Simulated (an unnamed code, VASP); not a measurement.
# NaCl in two plane-wave programs

One calculation is typed for both programs; each brings its own data sets. How far apart do they land? The cell is taken from a series of runs on this material, whose earlier steps may have relaxed, scaled, displaced or heated it; both programs get it as it stands.

Calculated with the unnamed code; plane waves, with VASP 6.6.1 beside it; PBE with D3(BJ).

## (1) Starting point

It takes space group Fm-3m (No. 225, cubic). The conventional cell has a = 5.602 Å, b = 5.602 Å, c = 5.602 Å, α = 90.00°, β = 90.00°, γ = 90.00°. Na has 6 Cl at 2.80 Å nearest. Nearest to Cl lie 6 Na at 2.80 Å. Farther neighbours and most contacts between anions are not listed.

## (2) the unnamed code: relaxation of cell and atoms, PBE with D3(BJ)

The unnamed code runs on its default PAW (the set named soft_2) files.

The relaxed volume is the usual yardstick between codes: in a stiff, nearly cubic crystal its relative difference is about their pressure difference at one cell divided by the bulk modulus.

Contents of input.yaml:

```yaml
crystal:
  lattice:
    - [0.0, 2.8009522132, 2.8009522132]
    - [2.8009522132, 0.0, 2.8009522132]
    - [2.8009522132, 2.8009522132, 0.0]
  atoms:
    - { symbol: Na, position: [0.0, 0.0, 0.0] }
    - { symbol: Cl, position: [0.5, 0.5, 0.5] }
kpoints:
  mp_grid: { grid: [8, 8, 8] }
hamiltonian:
  xc: pbe
  dispersion: d3bj
scf:
  occupations: { method: fixed }
output:
  forces: true
  stress: true
  eigenvalues: true
relax:
  adjacent_minimum: "off"
  f_tol: 0.001
  max_steps: 60
  cell: { stress_tol: 0.01 }
```

Command:

```
$ dft run input.yaml --threads 4 --pin off --max-ram 8192MiB --backend cpu --events-out ev --progress --plain --runs-dir out
```

Numbers of over 12 decimals in the logs are rounded to 6 here.

The program printed:

```text
Engine: dft, aarch64-unknown-linux-gnu
Pseudopotentials: kind: paw
Pseudopotential: Na, paw, valence charge 9, recommended cutoff 420 eV (normal), Na.paw
Pseudopotential: Cl, paw, valence charge 7, recommended cutoff 420 eV (normal), Cl.paw
Functional definition: PBE
  parameter kappa = 0.804
  parameter beta = 0.066725
  exchange = pbe_x(kappa = kappa, mu = beta*pi^2/3)
  correlation = pbe_c(beta = beta)
Crystal: 2 atoms, lattice volume = 43.949 Å³
Basis set: ecut = 420 eV, 869 PW (Γ), exchange–correlation on 54×54×54 points (8 copies of the dense FFT grid, shifted against one another)
Bands: 12, of which v1, the nominal top of the filled ones, is band 8 counted from 1 (7 counted from 0)
Symmetry: 48 space group operations
Space group: Fm-3m (ITA 225), of the structure as read, at distance tolerance 3.5e-5 Å
k-points: 29 of 512
Non-local potential: Na, projectors of the file, l = 0: 3, l = 1: 2, l = 2: 1
Non-local potential: Cl, projectors of the file, l = 0: 2, l = 1: 2, l = 2: 2
PAW form: soft (Blöchl's): semilocal exchange-correlation on the pseudo side does not see the compensation charge
PAW one-centre angular grid: Na, 110 points (default); XC on 64 Gauss nodes
PAW one-centre angular grid: Cl, 110 points (default); XC on 64 Gauss nodes
Initial density: superposition of atomic densities (neutral atoms: chi_scale 0, normalization atom), corrected by the library's trained network
Initial wavefunctions: pseudopotential atomic-orbital guess
Functional: x = pbe(κ = 0.804, μ = 0.219515), c = pbe(β = 0.066725)
SCF iter   1: F=—  HF=-2569.984521 eV  |F-HF|=—  |Δ(HF+E_count)|=         —  Δρ=9.47e-4  dr2=5.49e-4  ethr=1.77e-3  ⟨swp⟩=4.9  Hψ=1768  notcnv=0  defer=47
preconditioner: auto → none  [insulator: Δε(μ)=5.185 eV  Ē_g=21.001 eV  n_scr=14 (ndim 8)  ℏωp=21.0 eV  f_vac=0.028  ε∞_Penn≈2.0]
SCF iter   2: F=—  HF=-2569.984662 eV  |F-HF|=—  |Δ(HF+E_count)|=   1.41e-4  Δρ=1.06e-3  dr2=7.56e-4  ethr=3.43e-6  ⟨swp⟩=2.0  Hψ=844  notcnv=0  defer=55
SCF iter   3: F=—  HF=-2569.984460 eV  |F-HF|=—  |Δ(HF+E_count)|=   2.02e-4  Δρ=5.31e-4  dr2=1.96e-4  ethr=3.43e-6  ⟨swp⟩=2.0  Hψ=404  notcnv=0  defer=55
SCF iter   4: F=—  HF=-2569.984400 eV  |F-HF|=—  |Δ(HF+E_count)|=   6.01e-5  Δρ=2.01e-4  dr2=2.86e-5  ethr=1.23e-6  ⟨swp⟩=2.2  Hψ=412  notcnv=0  defer=15
SCF iter   5: F=—  HF=-2569.984428 eV  |F-HF|=—  |Δ(HF+E_count)|=   2.82e-5  Δρ=4.85e-5  dr2=1.65e-6  ethr=1.79e-7  ⟨swp⟩=2.0  Hψ=444  notcnv=0
SCF iter   6: F=—  HF=-2569.984428 eV  |F-HF|=—  |Δ(HF+E_count)|=   4.12e-7  Δρ=1.93e-5  dr2=2.59e-7  ethr=1.03e-8  ⟨swp⟩=2.2  Hψ=428  notcnv=0
SCF iter   7: F=-2569.984428 eV  HF=-2569.984428 eV  |F-HF|=3.17e-8  |Δ(HF+E_count)|=   7.06e-8  Δρ=7.94e-6  dr2=4.38e-8  ethr=6.25e-10  ⟨swp⟩=6.0  Hψ=1577  notcnv=0
SCF 1 converged in 7 iterations: F = -2569.984428 eV  dr2 = 4.38e-8
  greatest PAW one-centre occupation: 0.999 electrons in one spin orbital (limit 2), on the Na atom at site 0 (counted from 0), in its partial waves of l = 0
relax step   1: F+E_penalty+E_count = -2569.98442763 eV  Δ(F+E_penalty+E_count) = +0.000e0 eV  max|allowed force component| = 6.911e-30 eV/Å  Δτ_max = 0.0000 Å  P = -0.343 GPa  Ω = 43.949 Å³  (7 SCF iters, dr2 threshold 1.00e-7 eV, accepted)
[...]
relax step   2: F+E_penalty+E_count = -2569.98498131 eV  Δ(F+E_penalty+E_count) = -5.537e-4 eV  max|allowed force component| = 1.814e-29 eV/Å  Δτ_max = 0.0000 Å  P = -0.109 GPa  Ω = 43.565 Å³  energy of the carried Pulay correction = +8.347e-6 eV  (4 SCF iters, dr2 threshold 2.00e-7 eV, accepted)
[...]
relax step   3: F+E_penalty+E_count = -2569.98504427 eV  Δ(F+E_penalty+E_count) = -6.297e-5 eV  max|allowed force component| = 2.222e-29 eV/Å  Δτ_max = 0.0000 Å  P = +0.003 GPa  Ω = 43.387 Å³  energy of the carried Pulay correction = +1.222e-5 eV  (4 SCF iters, dr2 threshold 2.99e-8 eV, accepted)
[...]
relax step   4: F+E_penalty+E_count = -2569.98503255 eV  Δ(F+E_penalty+E_count) = +1.173e-5 eV  max|allowed force component| = 1.167e-29 eV/Å  Δτ_max = 0.0000 Å  P = +0.003 GPa  Ω = 43.387 Å³  stress off target by 3.25e-3 GPa  SCF on the basis re-selected at this cell (its energy is not comparable with the rows above)  (9 SCF iters)
basis re-selected at this cell: Δ(F+E_penalty+E_count) = +1.173e-5 eV, ΔP = +0.000 GPa vs the last step (what re-selecting the basis moved, of the pressure what is left beyond the Pulay correction that the steps carried, after the strain that the cell walked since its last selection, with what the two solves' SCF thresholds leave and, on support functions, any second-order correction that the steps lacked; it is no m [...]
SCF converged after 9 iterations
Free energy (F): -2569.985033 eV
Harris-Foulkes:  -2569.985033 eV  (|F-HF|=4.55e-13)
Internal energy: -2569.985033 eV  (E = F + TS)
E sigma→0 (E₀):  -2569.985033 eV
Fermi energy:    1.362699 eV
--- Per-component energies (eV) ---
  E_band       = -230.404719
  E_kinetic    = 283.468796
  E_local      = -1513.421665  (includes V_loc(G=0)·N_el)
  E_nonlocal   = 143.646204
  E_hartree    = 533.127317
  E_xc         = -147.244776
  E_vxc        = -173.594074  (∫ρ·V_xc dr)
  E_paw        = -922.548967  (= ΣΔE_a)
  E_vpaw       = -36.758689  (= ΣTr[D̂ρ^β])
  E_aug_tail   = 0.000073  (compensation charges beyond the density's cutoff)
  E_ewald      = -946.567804
  E_disp       = -0.444211  (pairwise vdW)
  E_smearing   = -0.000000  (= −TS)
  E_closure    = 0.000000  (closes the sum)
  Σ components = -2569.985033   (vs F -2569.985033, Δ=0.00e0)
--- Forces (eV/Å), atoms counted from 1 ---
  atom   1  Na     0.00000000    -0.00000000    -0.00000000
  atom   2  Cl    -0.00000000     0.00000000    -0.00000000
  max |Σ_I F_I| component: 2.29e-29 eV/Å
--- Stress (GPa, compression-positive) ---
        0.003247      -0.000000      -0.000000
       -0.000000       0.003247      -0.000000
       -0.000000      -0.000000       0.003247
  P = ⅓ Tr σ = 0.0032 GPa (0.032 kbar)
--- Band table (eV; the first three rows and the last of 29) ---
  k-point 0: bands = [... 4 lower, -11.3702, 1.3627, 1.3627, 1.3627, 6.6014, 12.4250, 12.4250, 12.4250]
  k-point 1: bands = [... 4 lower, -11.3189, 0.9756, 1.3191, 1.3191, 7.1103, 11.9121, 12.6225, 12.6225]
  k-point 2: bands = [... 4 lower, -11.1915, 0.2112, 1.2174, 1.2174, 8.0847, 11.4174, 12.7293, 12.7293]
  k-point 28: bands = [... 4 lower, -10.9324, 0.1112, 0.1112, 0.5675, 10.2957, 11.1185, 11.1185, 12.8374]
--- Relaxed structure (3 steps of the walk, 3 accepted, 1 SCFs on fresh bases) ---
  F+E_penalty+E_count = -2569.98503255 eV   max|allowed force component| = 1.167e-29 eV/Å   (the final SCF, on the basis selected at the relaxed cell)
  cell:  # Å, volume = 43.3874 Å³
    - [0, 2.788974, 2.788974]
    - [2.788974, 0, 2.788974]
    - [2.788974, 2.788974, 0]
  atoms:
    - { symbol: Na, position: [0, 0, 0] }
    - { symbol: Cl, position: [0.500000, 0.500000, 0.500000] }
```

The job ended after 1.2 s (4 threads of Arm Neoverse V2, shared host; peak memory 0.29 GiB).

In the SCF lines HF is the Harris–Foulkes energy and dr2 the Hartree energy of the density residual, in eV; the loop may stop once dr2 is under the threshold and the program's other checks hold. Hψ counts applications of the Hamiltonian.

## (3) VASP: relaxation of cell and atoms, PBE with D3(BJ)

The same cell, functional and mesh now go to VASP, with its own data sets.

Lines of VASP's logs that name or quote its potential files are left out.

Contents of INCAR:

```
SYSTEM = NaCl
ALGO = Normal ; EDIFF = 1E-6
EDIFFG = -0.001 ; ENCUT = 600
GGA = PE ; IBRION = 2
ISIF = 3 ; ISMEAR = 0
IVDW = 12 ; LASPH = .True.
LCHARG = .False. ; LREAL = .False.
LWAVE = .False. ; NELM = 60
NSW = 80 ; PREC = Accurate
SIGMA = 0.01
```

Contents of POSCAR:

```
NaCl
1.0
    0.0000000000      2.8009522132      2.8009522132
    2.8009522132      0.0000000000      2.8009522132
    2.8009522132      2.8009522132      0.0000000000
Na Cl
1 1
Direct
    0.0000000000      0.0000000000      0.0000000000
    0.5000000000      0.5000000000      0.5000000000
```

Contents of KPOINTS:

```
k-points
0
Gamma
  8 8 8
  0 0 0
```

Potentials, in the order of the species: Na_pv and Cl (PBE family, release 64).

Command:

```
$ mpirun -np 1 vasp_std > vasp.out
```

The program printed:

```text
[banner, memory and clock lines left out]
POSCAR found type information on POSCAR NaCl
 POSCAR found :  2 types and       2 ions
 LDA part: xc-table for (Slater+PW92), standard interpolation
 POSCAR, INCAR and KPOINTS ok, starting setup
 FFT: planning ... GRIDC
 FFT: planning ... GRID_SOFT
 FFT: planning ... GRID
 WAVECAR not read
 entering main loop
N       E                     dE             d eps       ncg     rms          rms(c)
DAV:   1     0.103725390525E+03    0.10373E+03   -0.77959E+03   644   0.142E+03
DAV:   2     0.271623755887E+01   -0.10101E+03   -0.92462E+02   724   0.311E+02
DAV:   3    -0.674133472757E+01   -0.94576E+01   -0.93884E+01   770   0.897E+01
DAV:   4    -0.695852247939E+01   -0.21719E+00   -0.21696E+00   733   0.147E+01
DAV:   5    -0.696336208847E+01   -0.48396E-02   -0.48391E-02   834   0.217E+00    0.215E+00
DAV:   6    -0.677504350655E+01    0.18832E+00   -0.37746E-01   722   0.420E+00    0.162E+00
DAV:   7    -0.676348008024E+01    0.11563E-01   -0.91321E-02   763   0.209E+00    0.109E+00
DAV:   8    -0.676900092765E+01   -0.55208E-02   -0.93677E-03   662   0.107E+00    0.246E-01
DAV:   9    -0.676894089975E+01    0.60028E-04   -0.19488E-04   779   0.142E-01    0.129E-01
DAV:  10    -0.676907563621E+01   -0.13474E-03   -0.28800E-04   668   0.163E-01    0.461E-02
DAV:  11    -0.676906876785E+01    0.68684E-05   -0.18312E-05   755   0.462E-02    0.779E-03
DAV:  12    -0.676906923739E+01   -0.46954E-06   -0.14770E-06   680   0.143E-02
   1 F= -.72072492E+01 E0= -.72072492E+01  d E =-.720725E+01
[...]
2 F= -.72076953E+01 E0= -.72076953E+01  d E =-.446089E-03
[...]
3 F= -.72077537E+01 E0= -.72077537E+01  d E =-.504484E-03
       N       E                     dE             d eps       ncg     rms          rms(c)
DAV:   1    -0.676525989078E+01    0.54268E-03   -0.19564E-02   722   0.219E+00    0.193E-01
DAV:   2    -0.676453810891E+01    0.72178E-03   -0.11641E-03   719   0.380E-01    0.778E-02
DAV:   3    -0.676441077769E+01    0.12733E-03   -0.29889E-04   722   0.202E-01    0.376E-02
DAV:   4    -0.676440282939E+01    0.79483E-05   -0.84568E-06   901   0.368E-02    0.297E-03
DAV:   5    -0.676440266362E+01    0.16576E-06   -0.84352E-07   337   0.851E-03
   4 F= -.72078132E+01 E0= -.72078132E+01  d E =-.564032E-03
[... lines that VASP prints between these steps are left out, but for these:]
 ZBRENT: increasing intervall
 reached required accuracy - stopping structural energy minimisation
```

OUTCAR, selected parts (step 3):

```text
 ion  position               nearest neighbor table
   1  0.000  0.000  0.000-
   2  0.500  0.500  0.500-

----------------------------------------------------------------------------------------

  volume of cell :      43.9488

  direct lattice vectors                    reciprocal lattice vectors
     0.000000000  2.800952213  2.800952213    -0.178510721  0.178510721  0.178510721
     2.800952213  0.000000000  2.800952213     0.178510721 -0.178510721  0.178510721
     2.800952213  2.800952213  0.000000000     0.178510721  0.178510721 -0.178510721

 Following reciprocal coordinates:
            Coordinates               Weight
  0.000000  0.000000  0.000000      1.000000
  0.125000  0.000000  0.000000      8.000000
  0.250000  0.000000  0.000000      8.000000
  0.375000  0.000000  0.000000      8.000000
  0.500000  0.000000  0.000000      4.000000
  0.125000  0.125000  0.000000      6.000000
  0.250000  0.125000  0.000000     24.000000
  0.375000  0.125000  0.000000     24.000000
  0.500000  0.125000  0.000000     24.000000
 -0.375000  0.125000  0.000000     24.000000
 -0.250000  0.125000  0.000000     24.000000
 -0.125000  0.125000  0.000000     12.000000
  0.250000  0.250000  0.000000      6.000000
  0.375000  0.250000  0.000000     24.000000
  0.500000  0.250000  0.000000     24.000000
 -0.375000  0.250000  0.000000     24.000000
 -0.250000  0.250000  0.000000     12.000000
  0.375000  0.375000  0.000000      6.000000
  0.500000  0.375000  0.000000     24.000000
 -0.375000  0.375000  0.000000     12.000000
[...]
band No.  band energies     occupation
      1     -21.3277      2.00000
      2     -21.3068      2.00000
      3     -21.3066      2.00000
      4     -12.9813      2.00000
      5      -2.1131      2.00000
      6      -0.8960      2.00000
      7      -0.8526      2.00000
      8       6.9779      0.00000
      9       9.3190      0.00000
     10      10.1877      0.00000
     11      11.1057      0.00000

 k-point     9 :       0.5000    0.1250    0.0000
  band No.  band energies     occupation
      1     -21.3343      2.00000
      2     -21.3080      2.00000
      3     -21.3067      2.00000
      4     -12.8992      2.00000
      5      -2.4429      2.00000
      6      -1.0204      2.00000
      7      -0.8804      2.00000
      8       7.1814      0.00000
      9       9.7569      0.00000
     10      10.1840      0.00000
     11      10.8474      0.00000

 k-point    10 :      -0.3750    0.1250    0.0000
  band No.  band energies     occupation
      1     -21.3329      2.00000
      2     -21.3088      2.00000
      3     -21.3057      2.00000
      4     -12.9166      2.00000
      5      -2.3698      2.00000
      6      -1.0505      2.00000
      7      -0.8271      2.00000
      8       7.1834      0.00000
      9       9.8288      0.00000
     10      10.0618      0.00000
     11      10.8287      0.00000

 k-point    11 :      -0.2500    0.1250    0.0000
  band No.  band energies     occupation
      1     -21.3244      2.00000
      2     -21.3082      2.00000
      3     -21.3044      2.00000
      4     -13.0222      2.00000
      5      -1.9305      2.00000
      6      -0.9598      2.00000
      7      -0.7202      2.00000
      8       6.8164      0.00000
      9       9.3274      0.00000
     10      10.4205      0.00000
     11      11.1081      0.00000

 [... further k-points ...]

------------------------ aborting loop because EDIFF is reached ----------------------------------------

 Edisp (eV)   -0.44341

 E8    (eV) :    -0.1854

  FORCE on cell =-STRESS in cart. coord.  units (eV):
  Direction    XX          YY          ZZ          XY          YZ          ZX
  --------------------------------------------------------------------------------------
  augment    22.51300    22.51300    22.51300     0.00004     0.00004     0.00004
  -------------------------------------------------------------------------------------
  Total      -0.00172    -0.00172    -0.00172     0.00000     0.00000     0.00000
  in kB      -0.06352    -0.06352    -0.06352     0.00000     0.00000     0.00000
  external pressure =       -0.06 kB  Pullay stress =        0.00 kB

 VOLUME and BASIS-vectors are now :
 -----------------------------------------------------------------------------
  energy-cutoff  :      600.00
  volume of cell :       43.45
      direct lattice vectors                 reciprocal lattice vectors
     0.000000000  2.790358182  2.790358182    -0.179188465  0.179188465  0.179188465
     2.790358182 -0.000000000  2.790358182     0.179188465 -0.179188465  0.179188465
     2.790358182  2.790358182  0.000000000     0.179188465  0.179188465 -0.179188465

 POSITION                                       TOTAL-FORCE (eV/Angst)
 -----------------------------------------------------------------------------------
      0.00000      0.00000      0.00000         0.000000     -0.000000     -0.000000
      2.79036      2.79036      2.79036        -0.000000      0.000000      0.000000
 -----------------------------------------------------------------------------------
    total drift:                                0.000000     -0.000000     -0.000000

  FREE ENERGIE OF THE ION-ELECTRON SYSTEM (eV)
  ---------------------------------------------------
  free  energy   TOTEN  =        -7.2078132493 eV

  energy  without entropy=       -7.2078132493  energy(sigma->0) =       -7.20781325

 reached required accuracy - stopping structural energy minimisation

[... 13 further parts left out ...]
```

CONTCAR:

```
NaCl
   1.00000000000000
     0.0000000000000000    2.7903581820265635    2.7903581820265635
     2.7903581820265635   -0.0000000000000000    2.7903581820265635
     2.7903581820265635    2.7903581820265635    0.0000000000000000
  Na              Cl
     1     1
Direct
     0.0000000000000000    0.0000000000000000    0.0000000000000000
     0.5000000000000000    0.5000000000000000    0.5000000000000000
```

## (4) Comparison

Known differences besides the potentials themselves: fixed occupations in the unnamed code, narrow Gaussian smearing in VASP; the data sets hold 16 valence electrons in the unnamed code (on its default PAW (the set named soft_2) files) and 14 in VASP; the cutoff is 420 eV in the unnamed code and 600 eV in VASP; the unnamed code adds a Pulay correction to the stress that steers its cell, VASP none. Total energies have different zeros and are not compared.

The two programs side by side:

```csv
quantity,unnamed code,VASP,difference
volume (Å³),43.39,43.45,-0.15 %
"edge a after relaxation, in the typed setting (Å)",3.944,3.946,-0.05 %
```

## (5) What came out

```json
{
 "difference in volume (relaxation of cell and atoms, PBE with D3(BJ))": "-0.15 %"
}
```

What this shows: The difference in volume is -0.15 % (relaxation of cell and atoms, PBE with D3(BJ)), within the 1.2 % picked in this series as the mark of a large difference, as far as the stopping tolerances let one tell. The data sets hold unlike numbers of valence electrons (16 in the unnamed code and 14 in VASP), so part of the differences may come from the potentials. Such differences can come from data sets, numerical settings and the points named under the comparisons, not from the functional's error against experiment.

[Lines on the potential files, build, host, timing and source positions are cut from VASP's logs without a mark.]

[Logs are printed without paths, hosts, clocks, repeated set-up lines and the standing remarks that a program may print on its own settings, such as how far it seeks lower states.]

[Hosts, paths, dates, database ids (printed as entryN), source tags and the programs' standing remarks are cut or masked in the printed files.]

[VASP runs that did not converge can be left out without a line of their own.]
